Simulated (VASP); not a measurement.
# How U changes TaMn, part 3 of 4

What does DFT+U do to TaMn? The cell is invented: it takes the structure of a Materials Project entry for VCr (space group 65 there), with all of its atoms replaced by other elements, volume scaled by an estimate. It may not be a known or stable phase.

VASP 6.6.1, plane waves and PAW; the level of theory is named at each step.

Still holding for the runs below: The magnetic state follows from one typed start and may not be the lowest. The k-mesh is coarse for a metal. A U on the itinerant d states of such a compound is hard to justify; it moves the bands at the Fermi level and favours large moments.

So far, largest spin moment in the PAW sphere (μB): step 2 (relax in the ferromagnetic state, PBE) 0.721; step 3 (series over U, start order fm, U 0, PBE) 0.548; step 4 (series over U, start order AFM, U 0, PBE) 0.403; step 5 (series over U, start order fm, U 3, PBE, DFT+U) 3.27.

### 6. Series over U, start order AFM, U 3

This step: PBE, DFT+U (Mn d 3 eV), spin-polarised from an antiferromagnetic start; plane waves and PAW (Ta, Mn); invented cell (VASP 6.6.1).

File INCAR:

```
SYSTEM = TaMn
PREC = Accurate
ENCUT = 350
EDIFF = 1E-06
NELM = 150
ISMEAR = 1
SIGMA = 0.1
LREAL = .FALSE.
ALGO = Normal
GGA = PE
NBANDS = 28
ISPIN = 2
MAGMOM = 0 0 4 -4
LDAU = .TRUE.
LDAUTYPE = 2
LDAUL = -1 2
LDAUU = 0 3
LDAUJ = 0 0
LDAUPRINT = 1
LASPH = .TRUE.
LMAXMIX = 4
LORBIT = 11
LWAVE = .FALSE.
LCHARG = .FALSE.
AMIX = 0.2
BMIX = 1E-04
AMIX_MAG = 0.8
BMIX_MAG = 1E-04
NEDOS = 1200
```

File POSCAR:

```
TaMn
1.0
    1.5803998169     -2.2971203963      0.0000000000
    1.5803998169      2.2971203963      0.0000000000
    0.0000000000      0.0000000000      8.0113817428
Ta Mn
2 2
Direct
    0.5000000000      0.5000000000      0.2500000000
    0.5000000000      0.5000000000      0.7500000000
    0.0000000000      0.0000000000      0.0000000000
    0.0000000000      0.0000000000      0.5000000000
```

File KPOINTS:

```
Automatic mesh
0
Gamma
7 7 2
0 0 0
```

The projector-augmented-wave data sets are Ta and Mn (PBE family, release 64).

Launch:

```sh
mpirun -np 1 vasp_std
```

What it wrote:

```text
[... set-up lines as in an earlier step ...]
 entering main loop
       N       E                     dE             d eps       ncg     rms          rms(c)
DAV:   1     0.112423414075E+03    0.11242E+03   -0.73179E+03  3728   0.646E+02
DAV:   2    -0.289109042776E+02   -0.14133E+03   -0.12753E+03  3692   0.179E+02
DAV:   3    -0.386114546682E+02   -0.97006E+01   -0.89695E+01  4808   0.572E+01
DAV:   4    -0.389296656502E+02   -0.31821E+00   -0.31625E+00  4840   0.101E+01
[...]
DAV:  18    -0.357520324669E+02   -0.24485E-05   -0.10129E-05  5036   0.235E-02    0.674E-03
DAV:  19    -0.357520342376E+02   -0.17707E-05   -0.62098E-06  2940   0.110E-02    0.262E-03
DAV:  20    -0.357520348294E+02   -0.59176E-06   -0.16775E-06  2900   0.811E-03
   1 F= -.35752035E+02 E0= -.35752182E+02  d E =0.440976E-03  mag=     0.0000
```

It took 2 min on 1 MPI rank of AMD EPYC 7R43, shared host; peak memory 0.15 GiB.

OUTCAR, selected parts (step 6):

```text
  Total       10.9190872      1.3264829     11.3932875      0.0000000      0.0000000      0.0000000
  in kB      300.7521662     36.5362596    313.8134031      0.0000000      0.0000000      0.0000000
  external PRESSURE =     217.0339430 kB  Pullay stress =       0.0000000 kB

 POSITION                                       TOTAL-FORCE (eV/Angst)
 -----------------------------------------------------------------------------------
      1.58040      0.00000      2.00285        -0.000000     -0.000000     -0.000000
      1.58040      0.00000      6.00854         0.000000     -0.000000      0.000000
      0.00000      0.00000      0.00000        -0.000000      0.000000      0.000000
      0.00000      0.00000      4.00569        -0.000000      0.000000      0.000000
 -----------------------------------------------------------------------------------
    total drift:                                0.000000      0.000000      0.000000

  FREE ENERGIE OF THE ION-ELECTRON SYSTEM (eV)
  ---------------------------------------------------
  free  energy   TOTEN  =       -35.7520348294 eV

  energy  without entropy=      -35.7524758053  energy(sigma->0) =      -35.75218182

 magnetization (x)
# of ion       s       p       d       tot
------------------------------------------
    1        0.000   0.000   0.000   0.000
    2        0.000   0.000   0.000   0.000
    3        0.015  -0.013   3.129   3.131
    4       -0.015   0.013  -3.129  -3.131
--------------------------------------------------
tot          0.000   0.000   0.000   0.000

[... 2 parts as in an earlier step ...]

[... 1 further part left out ...]
[key lines of the parts left out:]
E-fermi :   6.4148
```

Spin moment in the PAW sphere by atom:

```tsv
atom	spin moment in the PAW sphere (μB)
Ta1	0.00
Ta2	0.00
Mn3	3.13
Mn4	-3.13
```

Energy at zero smearing: -35.75218 eV.

The run ends at a pressure of 21.70 GPa.

### 7. Series over U, start order fm, U 4

This step: PBE, DFT+U (Mn d 4 eV), spin-polarised from a ferromagnetic start; plane waves and PAW (Ta, Mn); invented cell (VASP 6.6.1).

INCAR, as its differences from that of step 6:

```diff
@@ -10,10 +10,10 @@
 GGA = PE
-NBANDS = 28
+NBANDS = 20
 ISPIN = 2
-MAGMOM = 0 0 4 -4
+MAGMOM = 0 0 4 4
 LDAU = .TRUE.
-LDAUTYPE = 2
+LDAUTYPE = 1
 LDAUL = -1 2
-LDAUU = 0 3
-LDAUJ = 0 0
+LDAUU = 0 4
+LDAUJ = 0 0.5
 LDAUPRINT = 1
```

POSCAR is that of step 6.

KPOINTS is that of step 6.

Launch:

```sh
mpirun -np 1 vasp_std
```

What it wrote:

```text
[... set-up lines as in an earlier step ...]
 entering main loop
       N       E                     dE             d eps       ncg     rms          rms(c)
DAV:   1     0.125245385698E+03    0.12525E+03   -0.77465E+03  2616   0.928E+02
DAV:   2    -0.241571464218E+02   -0.14940E+03   -0.14091E+03  2568   0.252E+02
DAV:   3    -0.374350284554E+02   -0.13278E+02   -0.11868E+02  4024   0.760E+01
DAV:   4    -0.380177100035E+02   -0.58268E+00   -0.56736E+00  4072   0.166E+01
[...]
DAV:  17    -0.350561226174E+02   -0.28049E-05   -0.44194E-06  3084   0.212E-02    0.796E-03
DAV:  18    -0.350561238969E+02   -0.12794E-05   -0.40182E-06  2660   0.148E-02    0.362E-03
DAV:  19    -0.350561239063E+02   -0.93971E-08   -0.79375E-07  1864   0.109E-02
   1 F= -.35056124E+02 E0= -.35055964E+02  d E =-.479248E-03  mag=     5.6178
```

Elapsed: 88 s, on 1 MPI rank; peak memory 0.14 GiB.

OUTCAR, selected parts (step 7):

```text
  Total       11.6442874      3.9106371     13.7351213      0.0000000      0.0000000      0.0000000
  in kB      320.7268708    107.7134522    378.3161938      0.0000000      0.0000000      0.0000000
  external PRESSURE =     268.9188389 kB  Pullay stress =       0.0000000 kB

 POSITION                                       TOTAL-FORCE (eV/Angst)
 -----------------------------------------------------------------------------------
      1.58040      0.00000      2.00285        -0.000000      0.000000      0.000000
      1.58040      0.00000      6.00854         0.000000      0.000000      0.000000
      0.00000      0.00000      0.00000         0.000000     -0.000000     -0.000000
      0.00000      0.00000      4.00569        -0.000000      0.000000     -0.000000
 -----------------------------------------------------------------------------------
    total drift:                                0.000000      0.000000      0.000000

  FREE ENERGIE OF THE ION-ELECTRON SYSTEM (eV)
  ---------------------------------------------------
  free  energy   TOTEN  =       -35.0561239063 eV

  energy  without entropy=      -35.0556446583  energy(sigma->0) =      -35.05596416

 magnetization (x)
# of ion       s       p       d       tot
------------------------------------------
    1       -0.041  -0.090  -0.599  -0.730
    2       -0.041  -0.090  -0.599  -0.730
    3        0.025  -0.004   3.442   3.463
    4        0.025  -0.004   3.442   3.463
--------------------------------------------------
tot         -0.031  -0.187   5.684   5.466

[... 2 parts as in an earlier step ...]

[... 1 further part left out ...]
[key lines of the parts left out:]
E-fermi :   6.5796
```

Spin moment in the PAW sphere by atom:

```tsv
atom	spin moment in the PAW sphere (μB)
Ta1	-0.73
Ta2	-0.73
Mn3	3.46
Mn4	3.46
```

Energy at zero smearing: -35.05596 eV.

The run ends at a pressure of 26.89 GPa.

### 8. Series over U, start order AFM, U 4

This step: PBE, DFT+U (Mn d 4 eV), spin-polarised from an antiferromagnetic start; plane waves and PAW (Ta, Mn); invented cell (VASP 6.6.1).

INCAR, as its differences from that of step 7:

```diff
@@ -12,3 +12,3 @@
 ISPIN = 2
-MAGMOM = 0 0 4 4
+MAGMOM = 0 0 4 -4
 LDAU = .TRUE.
```

POSCAR is that of step 7.

KPOINTS is that of step 7.

Launch:

```sh
mpirun -np 1 vasp_std
```

What it wrote:

```text
[... set-up lines as in an earlier step ...]
 entering main loop
       N       E                     dE             d eps       ncg     rms          rms(c)
DAV:   1     0.125481297845E+03    0.12548E+03   -0.77407E+03  2624   0.908E+02
DAV:   2    -0.239846124998E+02   -0.14947E+03   -0.14285E+03  2568   0.256E+02
DAV:   3    -0.375485051970E+02   -0.13564E+02   -0.12641E+02  4084   0.787E+01
DAV:   4    -0.380974994115E+02   -0.54899E+00   -0.54071E+00  4140   0.170E+01
[...]
DAV:  98    -0.350680436242E+02   -0.11550E-04   -0.13472E-04  4328   0.905E-02    0.163E-02
DAV:  99    -0.350680441772E+02   -0.55299E-06   -0.40958E-05  3960   0.521E-02    0.132E-02
DAV: 100    -0.350680439122E+02    0.26507E-06   -0.33217E-06  2576   0.174E-02
   1 F= -.35068044E+02 E0= -.35068818E+02  d E =0.232327E-02  mag=     0.0000
```

Elapsed: 7.6 min, on 1 MPI rank; peak memory 0.15 GiB.

OUTCAR, selected parts (step 8):

```text
  Total       11.6548028      1.6804224     12.7318165     -0.0000000      0.0000000      0.0000000
  in kB      321.0165042     46.2850670    350.6814561     -0.0000000      0.0000000      0.0000000
  external PRESSURE =     239.3276758 kB  Pullay stress =       0.0000000 kB

 POSITION                                       TOTAL-FORCE (eV/Angst)
 -----------------------------------------------------------------------------------
      1.58040      0.00000      2.00285         0.000000     -0.000000      0.000000
      1.58040      0.00000      6.00854         0.000000     -0.000000     -0.000000
      0.00000      0.00000      0.00000         0.000000      0.000000      0.000000
      0.00000      0.00000      4.00569         0.000000      0.000000      0.000000
 -----------------------------------------------------------------------------------
    total drift:                               -0.000000      0.000000      0.000000

  FREE ENERGIE OF THE ION-ELECTRON SYSTEM (eV)
  ---------------------------------------------------
  free  energy   TOTEN  =       -35.0680439122 eV

  energy  without entropy=      -35.0703671843  energy(sigma->0) =      -35.06881834

 magnetization (x)
# of ion       s       p       d       tot
------------------------------------------
    1        0.000   0.000   0.000   0.000
    2        0.000   0.000   0.000   0.000
    3        0.017  -0.014   3.260   3.263
    4       -0.017   0.014  -3.260  -3.263
--------------------------------------------------
tot          0.000   0.000   0.000   0.000

[... 2 parts as in an earlier step ...]

[... 1 further part left out ...]
[key lines of the parts left out:]
E-fermi :   6.4514
```

Energy at zero smearing: -35.06882 eV.

The run ends at a pressure of 23.93 GPa.

### 9. Series over U, start order fm, U 5

This step: PBE, DFT+U (Mn d 5 eV), spin-polarised from a ferromagnetic start; plane waves and PAW (Ta, Mn); invented cell (VASP 6.6.1).

INCAR, as its differences from that of step 8:

```diff
@@ -12,8 +12,8 @@
 ISPIN = 2
-MAGMOM = 0 0 4 -4
+MAGMOM = 0 0 4 4
 LDAU = .TRUE.
-LDAUTYPE = 1
+LDAUTYPE = 2
 LDAUL = -1 2
-LDAUU = 0 4
-LDAUJ = 0 0.5
+LDAUU = 0 5
+LDAUJ = 0 0
 LDAUPRINT = 1
```

POSCAR is that of step 8.

KPOINTS is that of step 8.

Launch:

```sh
mpirun -np 1 vasp_std
```

What it wrote:

```text
[... set-up lines as in an earlier step ...]
 entering main loop
       N       E                     dE             d eps       ncg     rms          rms(c)
DAV:   1     0.127629028023E+03    0.12763E+03   -0.77744E+03  2624   0.930E+02
DAV:   2    -0.217526013545E+02   -0.14938E+03   -0.14095E+03  2564   0.251E+02
DAV:   3    -0.350880978118E+02   -0.13335E+02   -0.11903E+02  3944   0.772E+01
DAV:   4    -0.356932864613E+02   -0.60519E+00   -0.59090E+00  4100   0.172E+01
[...]
DAV:  16    -0.332971250953E+02   -0.31712E-04   -0.34320E-05  3976   0.446E-02    0.158E-02
DAV:  17    -0.332971330082E+02   -0.79129E-05   -0.10057E-05  3988   0.327E-02    0.109E-02
DAV:  18    -0.332971339113E+02   -0.90309E-06   -0.29912E-06  2568   0.256E-02
   1 F= -.33297134E+02 E0= -.33296470E+02  d E =-.199078E-02  mag=     6.1426
```

Run time: 84 s. Hardware: 1 MPI rank; peak memory 0.14 GiB.

From OUTCAR (step 9):

```text
  Total       14.0399994      4.7138432     17.8859690      0.0000000      0.0000000      0.0000000
  in kB      386.7136660    129.8367274    492.6459376      0.0000000      0.0000000      0.0000000
  external PRESSURE =     336.3987770 kB  Pullay stress =       0.0000000 kB

 POSITION                                       TOTAL-FORCE (eV/Angst)
 -----------------------------------------------------------------------------------
      1.58040      0.00000      2.00285        -0.000000     -0.000000      0.000000
      1.58040      0.00000      6.00854         0.000000     -0.000000      0.000000
      0.00000      0.00000      0.00000         0.000000      0.000000      0.000000
      0.00000      0.00000      4.00569        -0.000000      0.000000     -0.000000
 -----------------------------------------------------------------------------------
    total drift:                                0.000000      0.000000      0.000000

  FREE ENERGIE OF THE ION-ELECTRON SYSTEM (eV)
  ---------------------------------------------------
  free  energy   TOTEN  =       -33.2971339113 eV

  energy  without entropy=      -33.2951431277  energy(sigma->0) =      -33.29647032

 magnetization (x)
# of ion       s       p       d       tot
------------------------------------------
    1       -0.048  -0.108  -0.612  -0.769
    2       -0.048  -0.108  -0.612  -0.769
    3        0.027  -0.006   3.768   3.789
    4        0.027  -0.006   3.768   3.789
--------------------------------------------------
tot         -0.042  -0.229   6.311   6.040

[... 2 parts as in an earlier step ...]

[... 1 further part left out ...]
[key lines of the parts left out:]
E-fermi :   6.7466
```

Energy at zero smearing: -33.29647 eV.

The run ends at a pressure of 33.64 GPa.

### 10. Series over U, start order AFM, U 5

This step: PBE, DFT+U (Mn d 5 eV), spin-polarised from an antiferromagnetic start; plane waves and PAW (Ta, Mn); invented cell (VASP 6.6.1).

INCAR, as its differences from that of step 9:

```diff
@@ -10,5 +10,5 @@
 GGA = PE
-NBANDS = 20
+NBANDS = 28
 ISPIN = 2
-MAGMOM = 0 0 4 4
+MAGMOM = 0 0 4 -4
 LDAU = .TRUE.
```

POSCAR is that of step 9.

KPOINTS is that of step 9.

Launch:

```sh
mpirun -np 1 vasp_std
```

What it wrote:

```text
[... set-up lines as in an earlier step ...]
 entering main loop
       N       E                     dE             d eps       ncg     rms          rms(c)
DAV:   1     0.117139207952E+03    0.11714E+03   -0.73384E+03  3728   0.647E+02
DAV:   2    -0.254328298617E+02   -0.14257E+03   -0.12906E+03  3700   0.180E+02
DAV:   3    -0.354966917578E+02   -0.10064E+02   -0.94042E+01  4824   0.599E+01
DAV:   4    -0.358123583360E+02   -0.31567E+00   -0.31349E+00  4724   0.102E+01
[...]
DAV:  16    -0.333128050003E+02   -0.14152E-05   -0.48705E-06  4944   0.276E-02    0.697E-03
DAV:  17    -0.333128066670E+02   -0.16667E-05   -0.70804E-07  2460   0.810E-03    0.345E-03
DAV:  18    -0.333128060123E+02    0.65468E-06   -0.29110E-07  2328   0.600E-03
   1 F= -.33312806E+02 E0= -.33311275E+02  d E =-.459447E-02  mag=     0.0000
```

Wall time 1.8 min (1 MPI rank); peak memory 0.15 GiB.

OUTCAR, selected parts (step 10):

```text
  Total       16.1265467      4.2641560     17.5562481      0.0000000      0.0000000      0.0000000
  in kB      444.1849191    117.4506751    483.5641989      0.0000000      0.0000000      0.0000000
  external PRESSURE =     348.3999310 kB  Pullay stress =       0.0000000 kB

 POSITION                                       TOTAL-FORCE (eV/Angst)
 -----------------------------------------------------------------------------------
      1.58040      0.00000      2.00285         0.000000     -0.000000      0.000000
      1.58040      0.00000      6.00854        -0.000000     -0.000000     -0.000000
      0.00000      0.00000      0.00000        -0.000000     -0.000000     -0.000000
      0.00000      0.00000      4.00569         0.000000      0.000000     -0.000000
 -----------------------------------------------------------------------------------
    total drift:                                0.000000      0.000000      0.000000

  FREE ENERGIE OF THE ION-ELECTRON SYSTEM (eV)
  ---------------------------------------------------
  free  energy   TOTEN  =       -33.3128060123 eV

  energy  without entropy=      -33.3082115449  energy(sigma->0) =      -33.31127452

 magnetization (x)
# of ion       s       p       d       tot
------------------------------------------
    1        0.000   0.000   0.000   0.000
    2        0.000   0.000   0.000   0.000
    3        0.029   0.007   3.836   3.872
    4       -0.029  -0.007  -3.836  -3.872
--------------------------------------------------
tot          0.000   0.000   0.000   0.000

[... 2 parts as in an earlier step ...]

[... 1 further part left out ...]
[key lines of the parts left out:]
E-fermi :   6.7854
```

Energy at zero smearing: -33.31127 eV.

The run ends at a pressure of 34.84 GPa.

### 11. Series over U, start order fm, U 8

This step: PBE, DFT+U (Mn d 8 eV), spin-polarised from a ferromagnetic start; plane waves and PAW (Ta, Mn); invented cell (VASP 6.6.1).

INCAR, as its differences from that of step 10:

```diff
@@ -12,3 +12,3 @@
 ISPIN = 2
-MAGMOM = 0 0 4 -4
+MAGMOM = 0 0 4 4
 LDAU = .TRUE.
@@ -16,3 +16,3 @@
 LDAUL = -1 2
-LDAUU = 0 5
+LDAUU = 0 8
 LDAUJ = 0 0
```

POSCAR is that of step 10.

KPOINTS is that of step 10.

Launch:

```sh
mpirun -np 1 vasp_std
```

What it wrote:

```text
[... set-up lines as in an earlier step ...]
 entering main loop
       N       E                     dE             d eps       ncg     rms          rms(c)
DAV:   1     0.123480613057E+03    0.12348E+03   -0.73435E+03  3688   0.669E+02
DAV:   2    -0.209518000021E+02   -0.14443E+03   -0.12879E+03  3720   0.178E+02
DAV:   3    -0.315425848721E+02   -0.10591E+02   -0.96805E+01  4988   0.602E+01
DAV:   4    -0.318418702553E+02   -0.29929E+00   -0.29707E+00  4824   0.968E+00
[...]
DAV:  15    -0.307087335501E+02   -0.39837E-05   -0.54508E-06  5340   0.246E-02    0.723E-03
DAV:  16    -0.307087350606E+02   -0.15105E-05   -0.92578E-07  2596   0.117E-02    0.285E-03
DAV:  17    -0.307087354679E+02   -0.40728E-06   -0.36297E-07  2336   0.514E-03
   1 F= -.30708735E+02 E0= -.30708249E+02  d E =-.145968E-02  mag=     7.1215
```

It took 98 s on 1 MPI rank; peak memory 0.15 GiB.

[end of part 3 of 4]

[Lines on the potential files, build, host, timing and source positions are cut from VASP's logs without a mark.]

[Logs are printed without paths, hosts, clocks, repeated set-up lines and the standing remarks that a program may print on its own settings, such as how far it seeks lower states.]

[Hosts, paths, dates, database ids (printed as entryN), source tags and the programs' standing remarks are cut or masked in the printed files.]

[Runs that stopped without an error message from VASP are left out.]

[In band tables of VASP the shares of atoms and orbitals are scaled to a sum of 1 inside the atoms' spheres.]
